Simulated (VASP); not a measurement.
# Tl2Pd (I4/mcm) in VASP: single point with r2SCAN

Aim: the single point of Tl2Pd with r2SCAN.

All numbers are computed with VASP 6.6.1; they aren't measurements. Logs are shortened: lines on timing, memory, paths and dates and some standing lists are left out, and cuts for length are marked.

### 1 The cell of the first run

The structure is tetragonal, space group I4/mcm (No. 140). The conventional cell has a = 6.771 Å, b = 6.771 Å, c = 5.805 Å, α = 90.00°, β = 90.00°, γ = 90.00°. Tl (site symmetry m2m) has 4 Pd at 2.91 Å and 11 Tl at 3.17 to 3.67 Å within 3.8 Å. Pd (site symmetry 422) has 2 Pd at 2.90 Å and 8 Tl at 2.91 Å within 3.8 Å.

### 2 Single point, r2SCAN

Input file POSCAR:

```
Tl2Pd
1.0
   -3.3853936501      3.3853936501      2.9024184951
    3.3853936501     -3.3853936501      2.9024184951
    3.3853936501      3.3853936501     -2.9024184951
Tl Pd
4 2
Direct
    0.6656750628      0.1656750628      0.8313501256
    0.1656750628      0.3343249372      0.5000000000
    0.3343249372      0.8343249372      0.1686498744
    0.8343249372      0.6656750628      0.5000000000
    0.2500000000      0.2500000000      0.0000000000
    0.7500000000      0.7500000000      0.0000000000
```

Input file INCAR.step1:

```
SYSTEM = Tl2Pd
PREC = Accurate
ENCUT = 520
ISMEAR = 0
SIGMA = 0.1
LREAL = .False.
LASPH = .True.
NELM = 60
NBANDS = 45
GGA = PE
ALGO = Normal
EDIFF = 1E-4
LWAVE = .True.
LCHARG = .False.
```

Input file INCAR.step2:

```
SYSTEM = Tl2Pd
PREC = Accurate
ENCUT = 520
EDIFF = 1E-6
ISMEAR = 0
SIGMA = 0.1
LREAL = .False.
LASPH = .True.
NELM = 60
ALGO = Normal
ISIF = 2
LWAVE = .False.
LCHARG = .False.
METAGGA = R2SCAN
LMIXTAU = .True.
NBANDS = 45
ISTART = 1
```

Input file KPOINTS:

```
Automatic mesh
0
Gamma
  8 8 8
  0 0 0
```

Potentials or basis: VASP PAW PBE potentials, release 64 (Tl_d, Pd).

Launch:

```console
$ cat potpaw_PBE.64/Tl_d/POTCAR potpaw_PBE.64/Pd/POTCAR > POTCAR
$ cp INCAR.step1 INCAR
$ mpirun -np 1 vasp_std > vasp.out
$ cp INCAR.step2 INCAR
$ mpirun -np 1 vasp_std > vasp.out
```

OUTCAR:

```text
SYSTEM = Tl2Pd
   PREC = Accurate
   ENCUT = 520
   EDIFF = 1E-6
   ISMEAR = 0
   LREAL = .False.
   LASPH = .True.
   NELM = 60
   ISIF = 2
   METAGGA = R2SCAN
   ISTART = 1

 ion  position               nearest neighbor table
   1  0.666  0.166  0.831-   5 2.91   6 2.91   5 2.91   6 2.91   3 3.17   3 3.32   3 3.32   2 3.57
                             4 3.57   4 3.57   2 3.57   4 3.67   2 3.67   2 3.67   4 3.67
   2  0.166  0.334  0.500-   6 2.91   5 2.91   5 2.91   6 2.91   4 3.17   4 3.32   4 3.32   3 3.57
                             1 3.57   3 3.57   1 3.57   3 3.67   1 3.67   1 3.67   3 3.67
   3  0.334  0.834  0.169-   5 2.91   6 2.91   5 2.91   6 2.91   1 3.17   1 3.32   1 3.32   2 3.57
                             4 3.57   4 3.57   2 3.57   4 3.67   2 3.67   2 3.67   4 3.67
   4  0.834  0.666  0.500-   5 2.91   6 2.91   6 2.91   5 2.91   2 3.17   2 3.32   2 3.32   1 3.57
                             1 3.57   3 3.57   3 3.57   3 3.67   1 3.67   1 3.67   3 3.67
   5  0.250  0.250  0.000-   6 2.90   6 2.90   1 2.91   2 2.91   3 2.91   4 2.91   2 2.91   4 2.91
                             1 2.91   3 2.91
   6  0.750  0.750  0.000-   5 2.90   5 2.90   1 2.91   3 2.91   4 2.91   3 2.91   4 2.91   1 2.91
                             2 2.91   2 2.91

  LATTYP: Found a body centered tetragonal cell.
 ALAT       =     6.7707873002
 C/A-ratio  =     0.8573355997

  Lattice vectors:

 A1 = (  -3.3853936501,   3.3853936501,   2.9024184951)
 A2 = (   3.3853936501,  -3.3853936501,   2.9024184951)
 A3 = (   3.3853936501,   3.3853936501,  -2.9024184951)

Analysis of symmetry for initial positions (statically):
=====================================================================
 Subroutine PRICEL returns:
 Original cell was already a primitive cell.

 Routine SETGRP: Setting up the symmetry group for a
 body centered tetragonal supercell.

 Subroutine GETGRP returns: Found 16 space group operations
 (whereof  8 operations were pure point group operations)
 out of a pool of 16 trial point group operations.

The static configuration has the point symmetry C_4h.
 The point group associated with its full space group is D_4h.

Analysis of symmetry for dynamics (positions and initial velocities):
=====================================================================
 Subroutine PRICEL returns:
 Original cell was already a primitive cell.

 Routine SETGRP: Setting up the symmetry group for a
 body centered tetragonal supercell.

 Subroutine GETGRP returns: Found 16 space group operations
 (whereof  8 operations were pure point group operations)
 out of a pool of 16 trial point group operations.

The dynamic configuration has the point symmetry C_4h.
 The point group associated with its full space group is D_4h.

 Subroutine INISYM returns: Found 16 space group operations
 (whereof  8 operations are pure point group operations),
 and found     1 'primitive' translations

----------------------------------------------------------------------------------------

                                     Primitive cell

  volume of cell :     133.0572

  direct lattice vectors                    reciprocal lattice vectors
    -3.385393650  3.385393650  2.902418495     0.000000000  0.147693312  0.172270126
     3.385393650 -3.385393650  2.902418495     0.147693312  0.000000000  0.172270126
     3.385393650  3.385393650 -2.902418495     0.147693312  0.147693312  0.000000000

  length of vectors
     5.598733201  5.598733201  5.598733201     0.226914765  0.226914765  0.208869885

  position of ions in fractional coordinates (direct lattice)
     0.665675063  0.165675063  0.831350126
     0.165675063  0.334324937  0.500000000
     0.334324937  0.834324937  0.168649874
     0.834324937  0.665675063  0.500000000
     0.250000000  0.250000000  0.000000000
     0.750000000  0.750000000  0.000000000

  ion indices of the primitive-cell ions
   primitive index   ion index
                 1           1
                 2           2
                 3           3
                 4           4
                 5           5
                 6           6

----------------------------------------------------------------------------------------

 KPOINTS: Automatic mesh

Automatic generation of k-mesh.
 Grid dimensions read from file:
 generate k-points for:    8    8    8

 Generating k-lattice:

  Cartesian coordinates                     Fractional coordinates (reciprocal lattice)
     0.000000000  0.018461664  0.021533766     0.125000000  0.000000000 -0.000000000
     0.018461664  0.000000000  0.021533766     0.000000000  0.125000000 -0.000000000
     0.018461664  0.018461664  0.000000000     0.000000000  0.000000000  0.125000000

  Length of vectors
     0.028364346  0.028364346  0.026108736

  Shift w.r.t. Gamma in fractional coordinates (k-lattice)
     0.000000000  0.000000000  0.000000000

 Subroutine IBZKPT returns following result:
 ===========================================

 Found     59 irreducible k-points:

 Following reciprocal coordinates:
            Coordinates               Weight
  0.000000  0.000000  0.000000      1.000000
  0.125000  0.000000  0.000000      8.000000
  0.250000  0.000000  0.000000      8.000000
  0.375000 -0.000000  0.000000      8.000000
  0.500000  0.000000  0.000000      4.000000
  0.125000  0.125000  0.000000      8.000000
[... 16 lines left out ...]
  0.250000  0.125000  0.125000     16.000000
  0.375000  0.125000  0.125000      8.000000
 [... further k-points ...]
   k-points           NKPTS =     59   k-points in BZ     NKDIM =     59   number of bands    NBANDS=     45
   number of dos      NEDOS =    301   number of ions     NIONS =      6
   total plane-waves  NPLWV =  74088
   dimension x,y,z NGX =    42 NGY =   42 NGZ =   42
   dimension x,y,z NGXF=    84 NGYF=   84 NGZF=   84
   ions per type =               4   2
   NGX,Y,Z   is equivalent  to a cutoff of  12.47, 12.47, 12.47 a.u.
   NGXF,Y,Z  is equivalent  to a cutoff of  24.94, 24.94, 24.94 a.u.
 SYSTEM =  Tl2Pd
   PREC   = accura    normal or accurate (medium, high low for compatibility)
   ISTART =      1    job   : 0-new  1-cont  2-samecut
   ICHARG =      0    charge: 1-file 2-atom 10-const
   ISPIN  =      1    spin polarized calculation?
   LNONCOLLINEAR =      F non collinear calculations
   LSORBIT =      F    spin-orbit coupling
   LASPH  =      T    aspherical Exc in radial PAW
   ENCUT  =  520.0 eV  38.22 Ry    6.18 a.u.  10.41 10.41 10.41*2*pi/ulx,y,z
   NELM   =     60;   NELMIN=  2; NELMDL=  0     # of ELM steps
   EDIFF  = 0.1E-05   stopping-criterion for ELM
   LREAL  =      F    real-space projection
   EDIFFG = 0.1E-04   stopping-criterion for IOM
   NSW    =      0    number of steps for IOM
   IBRION =     -1    ionic relax: 0-MD 1-quasi-New 2-CG
   NFREE  =      0    steps in history (QN), initial steepest desc. (CG)
   ISIF   =      2    stress and relaxation
   ISYM   =      2    0-nonsym 1-usesym 2-fastsym
   POTIM  = 0.5000    time-step for ionic-motion
   TEBEG  =    0.0;   TEEND  =   0.0 temperature during run
   PSTRESS=    0.0 pullay stress
   NELECT =      72.0000    total number of electrons
   NUPDOWN=      -1.0000    fix difference up-down
   EMIN   =  10.00;   EMAX   =-10.00  energy-range for DOS
   EFERMI =   0.00;   METHOD = LEGACY
   ISMEAR =     0;   SIGMA  =   0.10  broadening in eV -4-tet -1-fermi 0-gaus
   EFERMI_NEDOS =   21; number of points for ismear=-14 and -15
   IALGO  =     38    algorithm
   IMIX   =      4    mixing-type and parameters
     AMIX     =   0.40;   BMIX     =  1.00
     AMIX_MAG =   1.60;   BMIX_MAG =  1.00
  volume/ion in A,a.u.               =      22.18       149.65
  Fermi-wavevector in a.u.,A,eV,Ry     =   1.334052  2.520993 24.214230  1.779696
  Thomas-Fermi vector in A             =   2.462863
   LORBIT       =      0    0 simple, 1 ext, 2 COOP (PROOUT), +10 PAW based schemes
   METAGGA = R2SCAN    functional components
   LHFCALC =     F    Hartree Fock is set to
   AEXX    =    0.0000 exact exchange contribution
   IVDW    =     0    specifies the selected vdW correction
   LEPSILON=     F    determine dielectric tensor
   LRPA    =     F    only Hartree local field effects (RPA)
 non-spin polarized calculation
 Gauss-broadening in eV      SIGMA  =   0.10
  energy-cutoff  :      520.00
  volume of cell :      133.06
 maximum number of plane-waves:      3619
 NGX is ok and might be reduce to    42
   NGX = 21   NGY = 21   NGZ = 21

 number of electron      72.0000001 magnetization

 Free energy of the ion-electron system (eV)
  ---------------------------------------------------
  ext. energy  EPLUGINS =         0.00000000
  ---------------------------------------------------
  free energy    TOTEN  =      -259.60107942 eV

  energy without entropy =     -259.59274657  energy(sigma->0) =     -259.59691300

 E-fermi :   8.1563     XC(G=0): -12.0091

 val. band max:        8.1367361566   @ k =  -0.1250   0.5000   0.1250
 cond. band min:       8.1866743760   @ k =  -0.2500   0.2500   0.2500
 fundamental gap:      0.0499382195
 Fermi energy:         8.1563413281

 k-point     1 :       0.0000    0.0000    0.0000
  band No.  band energies     occupation
      1      -4.3244      2.00000
      2      -4.2271      2.00000
      3      -4.1915      2.00000
      4      -4.1915      2.00000
      5      -4.1497      2.00000
      6      -4.1471      2.00000
[... 37 lines left out ...]
     44      15.0295      0.00000
     45      15.1108      0.00000

 k-point     2 :       0.1250    0.0000    0.0000
  band No.  band energies     occupation
      1      -4.2969      2.00000
      2      -4.2715      2.00000
      3      -4.2260      2.00000
      4      -4.2041      2.00000
      5      -4.1637      2.00000
      6      -4.1219      2.00000
[... 37 lines left out ...]
     44      13.7126      0.00000
     45      15.2008      0.00000

 k-point     3 :       0.2500    0.0000    0.0000
  band No.  band energies     occupation
      1      -4.3102      2.00000
      2      -4.3031      2.00000
      3      -4.2512      2.00000
      4      -4.2019      2.00000
      5      -4.1490      2.00000
      6      -4.1205      2.00000
[... 37 lines left out ...]
     44      14.6143      0.00000
     45      14.6664      0.00000

 k-point     4 :       0.3750   -0.0000    0.0000
  band No.  band energies     occupation
      1      -4.3315      2.00000
      2      -4.3121      2.00000
      3      -4.2828      2.00000
      4      -4.2070      2.00000
      5      -4.1171      2.00000
      6      -4.1078      2.00000
[... 901 lines left out ...]
     44      13.6803      0.00000
     45      14.9596      0.00000

 k-point    23 :       0.2500    0.1250    0.1250
  band No.  band energies     occupation
      1      -4.3369      2.00000
      2      -4.3123      2.00000
      3      -4.2646      2.00000
      4      -4.2138      2.00000
      5      -4.1608      2.00000
      6      -4.1112      2.00000
[... 37 lines left out ...]
     44      14.2411      0.00000
     45      14.4398      0.00000

 k-point    24 :       0.3750    0.1250    0.1250
  band No.  band energies     occupation
      1      -4.3094      2.00000
      2      -4.3094      2.00000
      3      -4.2729      2.00000
      4      -4.2729      2.00000
      5      -4.1500      2.00000
      6      -4.1500      2.00000
[... 37 lines left out ...]
     44      13.9293      0.00000
     45      14.2233      0.00000

 [... further k-points ...]

------------------------ aborting loop because EDIFF is reached ----------------------------------------

  FORCE on cell =-STRESS in cart. coord.  units (eV):
  Direction    XX          YY          ZZ          XY          YZ          ZX
  --------------------------------------------------------------------------------------
  -------------------------------------------------------------------------------------
  Total        0.9809958      0.9809958      0.9523647      0.0000000      0.0000000      0.0000000
  in kB       11.8124329     11.8124329     11.4676787      0.0000000      0.0000000      0.0000000
  external PRESSURE =      11.6975148 kB  Pullay stress =       0.0000000 kB

 VOLUME and BASIS-vectors are now :
 -----------------------------------------------------------------------------
  energy-cutoff  :      520.00
  volume of cell :      133.06
      direct lattice vectors                 reciprocal lattice vectors
    -3.385393650  3.385393650  2.902418495     0.000000000  0.147693312  0.172270126
     3.385393650 -3.385393650  2.902418495     0.147693312  0.000000000  0.172270126
     3.385393650  3.385393650 -2.902418495     0.147693312  0.147693312  0.000000000

 POSITION                                       TOTAL-FORCE (eV/Angst)
 -----------------------------------------------------------------------------------
      1.12175      4.50714      0.00000        -0.007875     -0.007875      0.000000
      2.26364      1.12175      0.00000         0.007875     -0.007875      0.000000
      2.26364     -1.12175      2.90242         0.007875      0.007875     -0.000000
      1.12175      2.26364      2.90242        -0.007875      0.007875      0.000000
      0.00000      0.00000      1.45121        -0.000000     -0.000000      0.000000
      0.00000      0.00000      4.35363         0.000000     -0.000000      0.000000
 -----------------------------------------------------------------------------------
    total drift:                                0.000000      0.000000     -0.000000

  FREE ENERGIE OF THE ION-ELECTRON SYSTEM (eV)
  ---------------------------------------------------
  free  energy   TOTEN  =      -259.6010794235 eV

  energy  without entropy=     -259.5927465714  energy(sigma->0) =     -259.59691300
```

It took 48 min on 1 thread of Intel Xeon 8259CL, shared host; peak memory 0.44 GiB.

Results:

| Property | Result |
| --- | --- |
| Free energy | -259.6011 eV |
| Pressure | 1.2 GPa |
| Largest force | 0.011 eV/Å |
| Band gap on the k mesh | zero (bands 36 and 37 overlap by 1.78 eV) |

Forces on the atoms (eV/Å):
```
Tl  -0.008 -0.008  0.000
Tl   0.008 -0.008  0.000
Tl   0.008  0.008  0.000
Tl  -0.008  0.008  0.000
Pd   0.000  0.000  0.000
Pd   0.000  0.000  0.000
```

Caveat: the PAW data sets were made with another functional, which shifts forces and pressure a little; spin-orbit coupling is left out, which moves the levels of the heavy elements.

The gap in the log of VASP goes by the Fermi energy; the results here count the filled bands.